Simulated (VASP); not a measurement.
## What goes wrong when BaAs2Pd2 is relaxed with a bad input

Some relaxations of BaAs2Pd2 get a fault in the input on purpose. Which of them show, and how? The starting structure is a computed structure from the Materials Project. The first relaxation on each setting starts from this cell expanded by 3 % in volume.

Main program and level: VASP 6.6.1; Kohn-Sham DFT with plane waves and PAW; PBEsol.

**1. The starting structure**

Symmetry: I4/mmm, No. 139, tetragonal system. The conventional cell has a = 4.531 Å, b = 4.531 Å, c = 10.696 Å, α = 90.00°, β = 90.00°, γ = 90.00°. Ba has 10 As at 3.50 to 3.94 Å and 8 Pd at 3.50 Å nearest. Nearest to Pd lie 4 As at 2.59 Å and 4 Pd at 3.20 Å and 4 Ba at 3.50 Å. Nearest to As lie 4 Pd at 2.59 Å and 1 As at 2.82 Å and 5 Ba at 3.50 to 3.94 Å. Farther neighbours are not listed.

Structure file:

```xyz
5
Lattice="0.0000 -4.5310 0.0000 -4.5310 0.0000 0.0000 2.2655 -2.2655 -5.3481" Properties=species:S:1:pos:R:3 pbc="T T T"
Ba    0.0000    0.0000    0.0000
Pd   -2.2655   -4.5310   -2.6740
Pd    0.0000   -2.2655   -2.6740
As   -2.2655   -2.2655   -1.4112
As    0.0000   -4.5310   -3.9369
```

**2. Reference relaxation**

This run starts from the cell of an earlier relaxation, which isn't shown; the restart sets up the plane waves anew.

Input file INCAR:

```
SYSTEM = BaAs2Pd2
PREC = Accurate
ENCUT = 450
EDIFF = 1E-06
NELM = 100
ISMEAR = 1
SIGMA = 0.15
LREAL = .FALSE.
ALGO = Normal
GGA = PS
NBANDS = 26
LASPH = .TRUE.
LORBIT = 11
LWAVE = .FALSE.
LCHARG = .FALSE.
KPAR = 8
IBRION = 2
NSW = 50
ISIF = 3
EDIFFG = -0.006
```

Input file POSCAR:

```
BaAs2Pd2
1.0
    0.0000000000     -4.4493379943      0.0000000000
   -4.4493379943      0.0000000000      0.0000000000
    2.2246689972     -2.2246689972     -5.2384268159
Ba Pd As
1 2 2
Direct
    0.0000000000      0.0000000000      0.0000000000
    0.7500000000      0.7500000000      0.5000000000
    0.2500000000      0.2500000000      0.5000000000
    0.3691323249      0.6308676751      0.2617353502
    0.6308676751      0.3691323249      0.7382646498
```

Input file KPOINTS:

```
Automatic mesh
0
Gamma
8 8 8
0 0 0
```

The projector-augmented-wave data sets are Ba_sv, Pd and As (PBE family, release 64).

Command:

```
> mpirun -np 8 vasp_std
```

Log:

```text
[banner, memory and clock lines left out]
running    8 mpi-ranks, on    1 nodes
 distrk:  each k-point on    1 cores,    8 groups
 distr:  one band on    1 cores,    1 groups

 POSCAR found type information on POSCAR BaPdAs
 POSCAR found :  3 types and       5 ions
|                                                                             |
|           W    W    AA    RRRRR   N    N  II  N    N   GGGG   !!!           |
|           W    W   A  A   R    R  NN   N  II  NN   N  G    G  !!!           |
|           W    W  A    A  R    R  N N  N  II  N N  N  G       !!!           |
|           W WW W  AAAAAA  RRRRR   N  N N  II  N  N N  G  GGG   !            |
|           WW  WW  A    A  R   R   N   NN  II  N   NN  G    G                |
|           W    W  A    A  R    R  N    N  II  N    N   GGGG   !!!           |
|                                                                             |
|     For optimal performance we recommend to set                             |
|       NCORE = 2 up to number-of-cores-per-socket                            |
|     NCORE specifies how many cores store one orbital (NPAR=cpu/NCORE).      |
|     This setting can greatly improve the performance of VASP for DFT.       |
|     The default, NCORE=1 might be grossly inefficient on modern             |
|     multi-core architectures or massively parallel machines. Do your        |
|     Unfortunately you need to use the default for GW and RPA                |
|     calculations (for HF NCORE is supported but not extensively tested      |
|     yet).                                                                   |
|                                                                             |

|                                                                             |
|               ----> ADVICE to this user running VASP <----                  |
|                                                                             |
|     You enforced a specific xc type in the INCAR file but a different       |
|     [... a line on the potential file left out ...]
|     I HOPE YOU KNOW WHAT YOU ARE DOING!                                     |
|                                                                             |

 LDA part: xc-table for (Slater+PW92), standard interpolation
 POSCAR, INCAR and KPOINTS ok, starting setup
 FFT: planning ... GRIDC
 FFT: planning ... GRID_SOFT
 FFT: planning ... GRID
 WAVECAR not read
 entering main loop
       N       E                     dE             d eps       ncg     rms          rms(c)
DAV:   1     0.211989891581E+03    0.21199E+03   -0.17348E+04  3068   0.126E+03
DAV:   2    -0.167537069511E+02   -0.22874E+03   -0.22236E+03  3542   0.261E+02
DAV:   3    -0.287095101679E+02   -0.11956E+02   -0.11772E+02  3986   0.571E+01
DAV:   4    -0.289348949823E+02   -0.22538E+00   -0.22464E+00  4130   0.754E+00
DAV:   5    -0.289400632232E+02   -0.51682E-02   -0.51664E-02  4250   0.922E-01    0.119E+01
DAV:   6    -0.284057749819E+02    0.53429E+00   -0.66626E+00  3630   0.185E+01    0.631E+00
DAV:   7    -0.281610358436E+02    0.24474E+00   -0.12325E+00  3542   0.928E+00    0.387E+00
DAV:   8    -0.281402487331E+02    0.20787E-01   -0.15665E-01  3674   0.182E+00    0.697E-01
DAV:   9    -0.281308391787E+02    0.94096E-02   -0.34408E-02  3444   0.143E+00    0.214E-01
DAV:  10    -0.281309424526E+02   -0.10327E-03   -0.50040E-03  3720   0.332E-01    0.876E-02
DAV:  11    -0.281309511099E+02   -0.86573E-05   -0.14712E-04  3746   0.631E-02    0.267E-02
DAV:  12    -0.281309438008E+02    0.73091E-05   -0.47316E-05  3608   0.520E-02    0.442E-03
DAV:  13    -0.281309444913E+02   -0.69048E-06   -0.37679E-06  3450   0.144E-02
   1 F= -.28130944E+02 E0= -.28130322E+02  d E =-.281309E+02
 curvature:   0.00 expect dE= 0.000E+00 dE for cont linesearch  0.000E+00
 trial: gam= 0.00000 g(F)=  0.219E-09 g(S)=  0.460E-05 ort = 0.000E+00 (trialstep = 0.100E+01)
 search vector abs. value=  0.460E-05
 reached required accuracy - stopping structural energy minimisation
```

The job ended after 25 s (8 MPI ranks of AMD EPYC 7R43, shared host; peak memory 2.2 GiB; 3.1 min of CPU time).

The logs omit lines about the potential files and the build; timing stands in the text.

OUTCAR, selected parts (step 2):

```text
ion  position               nearest neighbor table
   1  0.000  0.000  0.000-   5 3.43   4 3.43   4 3.43   5 3.43   5 3.43   4 3.43   5 3.43   4 3.43
                             3 3.44   2 3.44   3 3.44   2 3.44   3 3.44   2 3.44   3 3.44   2 3.44
   2  0.750  0.750  0.500-   4 2.55   5 2.55   4 2.55   5 2.55   3 3.15   3 3.15   3 3.15   3 3.15
                             1 3.44   1 3.44   1 3.44   1 3.44
   3  0.250  0.250  0.500-   4 2.55   5 2.55   4 2.55   5 2.55   2 3.15   2 3.15   2 3.15   2 3.15
                             1 3.44   1 3.44   1 3.44   1 3.44
   4  0.369  0.631  0.262-   3 2.55   2 2.55   3 2.55   2 2.55   5 2.74   1 3.43   1 3.43   1 3.43
                             1 3.43
   5  0.631  0.369  0.738-   3 2.55   2 2.55   3 2.55   2 2.55   4 2.74   1 3.43   1 3.43   1 3.43
                             1 3.43

  LATTYP: Found a body centered tetragonal cell.
 ALAT       =     4.4493379943
 C/A-ratio  =     2.3546994284

 Subroutine GETGRP returns: Found 16 space group operations
 (whereof 16 operations were pure point group operations)

The static configuration has the point symmetry D_4h.

 Found     59 irreducible k-points:

   k-points           NKPTS =     59   k-points in BZ     NKDIM =     59   number of bands    NBANDS=     26

   dimension x,y,z NGX =    32 NGY =   32 NGZ =   42
   dimension x,y,z NGXF=    64 NGYF=   64 NGZF=   84

   ENCUT  =  450.0 eV  33.07 Ry    5.75 a.u.   7.70  7.70 10.57*2*pi/ulx,y,z

   NELECT =      40.0000    total number of electrons

 k-points in reciprocal lattice and weights: Automatic mesh
   0.00000000  0.00000000  0.00000000       0.002
   0.12500000  0.00000000  0.00000000       0.016
   0.25000000  0.00000000  0.00000000       0.016
   0.37500000  0.00000000  0.00000000       0.016
   0.50000000  0.00000000  0.00000000       0.008
   0.12500000  0.12500000  0.00000000       0.008
   0.25000000  0.12500000  0.00000000       0.031
   0.37500000  0.12500000  0.00000000       0.031
   0.50000000  0.12500000  0.00000000       0.031
[...]
-0.12500000  0.12500000  0.37500000       0.008
   0.00000000  0.00000000  0.50000000       0.002

 average (electrostatic) potential at core
       1 -32.8503       2 -74.2797       3 -74.2797       4 -48.4669       5 -48.4669

 E-fermi :   6.2429

 k-point     1 :       0.0000    0.0000    0.0000
  band No.  band energies     occupation
    ...
     15       3.9909      2.00000
     16       4.0692      2.00000
     17       4.6211      2.00000
     18       4.6211      2.00000
     19       4.8594      2.00000
     20       6.6984     -0.00015
     21       7.0574     -0.00000
     22       7.0574     -0.00000
     23       8.8390     -0.00000
     24       9.7193      0.00000
    ...

 k-point     2 :       0.1250    0.0000    0.0000
  band No.  band energies     occupation
    ...
     16       4.0711      2.00000
     17       4.2755      2.00000
     18       4.4145      2.00000
     19       5.2768      2.00000
     20       6.2289      1.15790
     21       6.8932     -0.00000
     22       7.5507     -0.00000
     23       9.2096     -0.00000
     24       9.9476      0.00000
     25      10.2568      0.00000
    ...

 k-point     3 :       0.2500    0.0000    0.0000
  band No.  band energies     occupation
    ...
     16       3.8708      2.00000
     17       3.8893      2.00000
     18       4.1860      2.00000
     19       5.7416      2.00002
     20       5.9486      2.01803
     21       6.7387     -0.00003
     22       8.2893     -0.00000
     23       9.0833     -0.00000
     24       9.6034      0.00000
     25      10.7763      0.00000
    ...

  Total       -0.0003713     -0.0003713     -0.0218267      0.0000000     -0.0000000      0.0000000
  in kB       -0.0057358     -0.0057358     -0.3372158      0.0000000     -0.0000000      0.0000000
  external PRESSURE =      -0.1162292 kB  Pullay stress =       0.0000000 kB

  energy-cutoff  :      450.00
  volume of cell :      103.70
      direct lattice vectors                 reciprocal lattice vectors
     0.000000000 -4.449337994  0.000000000     0.000000000 -0.224752537  0.095448503
    -4.449337994  0.000000000  0.000000000    -0.224752537  0.000000000 -0.095448503
     2.224668997 -2.224668997 -5.238426816     0.000000000  0.000000000 -0.190897007

 POSITION                                       TOTAL-FORCE (eV/Angst)
 -----------------------------------------------------------------------------------
      0.00000      0.00000      0.00000         0.000000     -0.000000      0.000000
     -2.22467     -4.44934     -2.61921         0.000000      0.000000     -0.000000
      0.00000     -2.22467     -2.61921        -0.000000     -0.000000      0.000000
     -2.22467     -2.22467     -1.37108         0.000000     -0.000000     -0.000048
      0.00000     -4.44934     -3.86735        -0.000000      0.000000      0.000048
 -----------------------------------------------------------------------------------
    total drift:                                0.000000      0.000000      0.000000

  FREE ENERGIE OF THE ION-ELECTRON SYSTEM (eV)
  ---------------------------------------------------
  free  energy   TOTEN  =       -28.1309444913 eV

  energy  without entropy=      -28.1290777829  energy(sigma->0) =      -28.13032226

 reached required accuracy - stopping structural energy minimisation

 total charge
# of ion       s       p       d       tot
------------------------------------------
    1        2.010   5.588   0.397   7.996
    2        0.451   0.466   8.609   9.525
    3        0.451   0.466   8.609   9.525
    4        1.233   1.431   0.064   2.727
    5        1.233   1.431   0.064   2.727
--------------------------------------------------
tot          5.378   9.380  17.742  32.500

[... 3 further parts left out ...]
```

The PAW data sets were made with PBE, which is usual practice but a small mismatch for other functionals. The run keeps the 16 symmetry operations of its start, so it cannot find a distortion of lower symmetry.

The reference relaxation ends at 20.741 Å³ an atom.

**3. Relaxation with the cell held fixed (ISIF = 2)**

A slip made on purpose: the cell held fixed (ISIF = 2). Against step 2 the input has ISIF = 2 (also changed: NELM).

Changes to INCAR since step 2:

```diff
@@ -4,3 +4,3 @@
 EDIFF = 1E-06
-NELM = 100
+NELM = 60
 ISMEAR = 1
@@ -18,3 +18,3 @@
 NSW = 50
-ISIF = 3
+ISIF = 2
 EDIFFG = -0.006
```

Input file POSCAR:

```
BaAs2Pd2
1.0
    0.0000000000     -4.5758925811      0.0000000000
   -4.5758925811      0.0000000000      0.0000000000
    2.2879462906     -2.2879462906     -5.4010155429
Ba Pd As
1 2 2
Direct
    0.0000000000      0.0000000000      0.0000000000
    0.7500000000      0.7500000000      0.5000000000
    0.2500000000      0.2500000000      0.5000000000
    0.3680680000      0.6319320000      0.2638640000
    0.6319320000      0.3680680000      0.7361360000
```

KPOINTS is that of step 2.

Command:

```
> mpirun -np 8 vasp_std
```

Log:

```text
[banner, memory and clock lines left out]
running    8 mpi-ranks, on    1 nodes
[...]
[... a notice as in an earlier step ...]

 [... a notice as in an earlier step ...]

 LDA part: xc-table for (Slater+PW92), standard interpolation
 POSCAR, INCAR and KPOINTS ok, starting setup
[...]
entering main loop
       N       E                     dE             d eps       ncg     rms          rms(c)
DAV:   1     0.205625194584E+03    0.20563E+03   -0.17060E+04  3068   0.124E+03
DAV:   2    -0.167197387432E+02   -0.22234E+03   -0.21589E+03  3554   0.252E+02
DAV:   3    -0.283286435531E+02   -0.11609E+02   -0.11462E+02  4072   0.556E+01
DAV:   4    -0.285520554159E+02   -0.22341E+00   -0.22291E+00  4240   0.734E+00
[...]
DAV:  12    -0.279269964772E+02    0.91711E-05   -0.61464E-05  3572   0.609E-02    0.477E-03
DAV:  13    -0.279269977256E+02   -0.12484E-05   -0.55865E-06  3542   0.158E-02    0.323E-03
DAV:  14    -0.279269974442E+02    0.28138E-06   -0.48442E-07  1956   0.375E-03
   1 F= -.27926997E+02 E0= -.27926063E+02  d E =-.279270E+02
[... from here on, the cycles between the ionic steps are left out ...]
   2 F= -.27941547E+02 E0= -.27940772E+02  d E =-.145492E-01
   3 F= -.27965285E+02 E0= -.27965169E+02  d E =-.382877E-01
   4 F= -.27966671E+02 E0= -.27966861E+02  d E =-.396736E-01
[...]
reached required accuracy - stopping structural energy minimisation
```

It took 64 s on 8 MPI ranks; peak memory 2.5 GiB; 8.4 min of CPU time.

Parts of OUTCAR (step 3):

```text
  Total       -4.0030944     -4.0030944     -2.5938188      0.0000000     -0.0000000      0.0000000
  in kB      -56.7125728    -56.7125728    -36.7471061      0.0000000     -0.0000000      0.0000000
  external PRESSURE =     -50.0574172 kB  Pullay stress =       0.0000000 kB

 POSITION                                       TOTAL-FORCE (eV/Angst)
 -----------------------------------------------------------------------------------
     -4.57589     -4.57589      0.00000         0.000000     -0.000000      0.000000
     -2.28795     -4.57589     -2.70051        -0.000000      0.000000      0.000000
      0.00000     -2.28795     -2.70051        -0.000000     -0.000000      0.000000
     -2.28795     -2.28795     -1.52277        -0.000000      0.000000      0.002036
      0.00000     -4.57589     -3.87824         0.000000     -0.000000     -0.002036
 -----------------------------------------------------------------------------------
    total drift:                                0.000000      0.000000      0.000000

  FREE ENERGIE OF THE ION-ELECTRON SYSTEM (eV)
  ---------------------------------------------------
  free  energy   TOTEN  =       -27.9666709945 eV

  energy  without entropy=      -27.9672416093  energy(sigma->0) =      -27.96686120

[... 2 parts as in an earlier step ...]

[... 2 further parts left out ...]
[key lines of the parts left out:]
E-fermi :   5.4978
```

With the cell held fixed (ISIF = 2) the cell ends at 22.618 Å³ an atom, +9.05 % from the reference.

**4. Relaxation with too few electronic steps**

A slip made on purpose: too few electronic steps. Against step 2 the input has NELM = 4 (also changed: NSW).

Changes to INCAR since step 3:

```diff
@@ -4,3 +4,3 @@
 EDIFF = 1E-06
-NELM = 60
+NELM = 4
 ISMEAR = 1
@@ -17,4 +17,4 @@
 IBRION = 2
-NSW = 50
-ISIF = 2
+NSW = 30
+ISIF = 3
 EDIFFG = -0.006
```

POSCAR is that of step 3.

KPOINTS is that of step 3.

Command:

```
> mpirun -np 8 vasp_std
```

Log:

```text
[... set-up lines as in an earlier step ...]
 entering main loop
       N       E                     dE             d eps       ncg     rms          rms(c)
[... 4 cycles as in an earlier step ...]
 -----------------------------------------------------------------------------
|                                                                             |
|           W    W    AA    RRRRR   N    N  II  N    N   GGGG   !!!           |
|           W    W   A  A   R    R  NN   N  II  NN   N  G    G  !!!           |
|           W    W  A    A  R    R  N N  N  II  N N  N  G       !!!           |
|           W WW W  AAAAAA  RRRRR   N  N N  II  N  N N  G  GGG   !            |
|           WW  WW  A    A  R   R   N   NN  II  N   NN  G    G                |
|           W    W  A    A  R    R  N    N  II  N    N   GGGG   !!!           |
|                                                                             |
|     The electronic self-consistency was not achieved in the given           |
|     number of steps (NELM). The forces and other quantities evaluated       |
[...]
|     The electronic self-consistency was not achieved in the given           |
[... from here on, the cycles between the ionic steps are left out ...]
   2 F= 0.10596034E+03 E0= 0.10596052E+03  d E =0.134512E+03
[...]
|     The electronic self-consistency was not achieved in the given           |
   3 F= -.28730168E+02 E0= -.28729135E+02  d E =-.178112E+00
   4 F= -.28107534E+02 E0= -.28106670E+02  d E =0.444521E+00
   5 F= -.28108022E+02 E0= -.28107226E+02  d E =0.444034E+00
   6 F= -.28130021E+02 E0= -.28129405E+02  d E =0.422035E+00
   7 F= -.28131533E+02 E0= -.28130957E+02  d E =0.420523E+00
   8 F= -.28130853E+02 E0= -.28130278E+02  d E =0.421202E+00
   9 F= -.28131612E+02 E0= -.28130969E+02  d E =-.758341E-03
  10 F= -.28126480E+02 E0= -.28125656E+02  d E =0.437329E-02
  11 F= -.28131362E+02 E0= -.28130695E+02  d E =-.509224E-03
  12 F= -.28131591E+02 E0= -.28130949E+02  d E =-.738161E-03
  13 F= -.28131596E+02 E0= -.28130954E+02  d E =-.742445E-03
  14 F= -.28131596E+02 E0= -.28130955E+02  d E =-.742661E-03
  15 F= -.28131596E+02 E0= -.28130956E+02  d E =-.742356E-03
  16 F= -.28131610E+02 E0= -.28130967E+02  d E =-.145689E-04
  17 F= -.28131626E+02 E0= -.28130972E+02  d E =-.303891E-04
[...]
reached required accuracy - stopping structural energy minimisation
```

It took 2.5 min on 8 MPI ranks; peak memory 2.6 GiB.

OUTCAR, selected parts (step 4):

```text
  Total        0.0003510      0.0003510      0.0029410      0.0000000      0.0000000     -0.0000000
  in kB        0.0054251      0.0054251      0.0454556      0.0000000      0.0000000     -0.0000000
  external PRESSURE =       0.0187686 kB  Pullay stress =       0.0000000 kB

 POSITION                                       TOTAL-FORCE (eV/Angst)
 -----------------------------------------------------------------------------------
     -0.00000     -0.00000     -0.00000         0.000000     -0.000000      0.000000
     -2.22511     -4.45022     -2.61710         0.000000      0.000000     -0.000000
      0.00000     -2.22511     -2.61710        -0.000000     -0.000000      0.000000
     -2.22511     -2.22511     -1.36959        -0.000000      0.000000      0.000444
      0.00000     -4.45022     -3.86462         0.000000     -0.000000     -0.000444
 -----------------------------------------------------------------------------------
    total drift:                                0.000000      0.000000      0.000000

  FREE ENERGIE OF THE ION-ELECTRON SYSTEM (eV)
  ---------------------------------------------------
  free  energy   TOTEN  =       -28.1316259888 eV

  energy  without entropy=      -28.1296655195  energy(sigma->0) =      -28.13097250

[... 2 parts as in an earlier step ...]

[... 2 further parts left out ...]
[key lines of the parts left out:]
E-fermi :   6.2467
```

Logs of long relaxations may skip ionic steps without a mark.

The search for the minimum reports success, but an electronic loop had used up its NELM cycles before it reached EDIFF, so the run counts as unconverged.

(Part 1 of 2 ends here.)

[Lines on the potential files, build, host, timing and source positions are cut from VASP's logs without a mark.]

[Logs are printed without paths, hosts, clocks, repeated set-up lines and the standing remarks that a program may print on its own settings, such as how far it seeks lower states.]

[Hosts, paths, dates, database ids (printed as entryN), source tags and the programs' standing remarks are cut or masked in the printed files.]
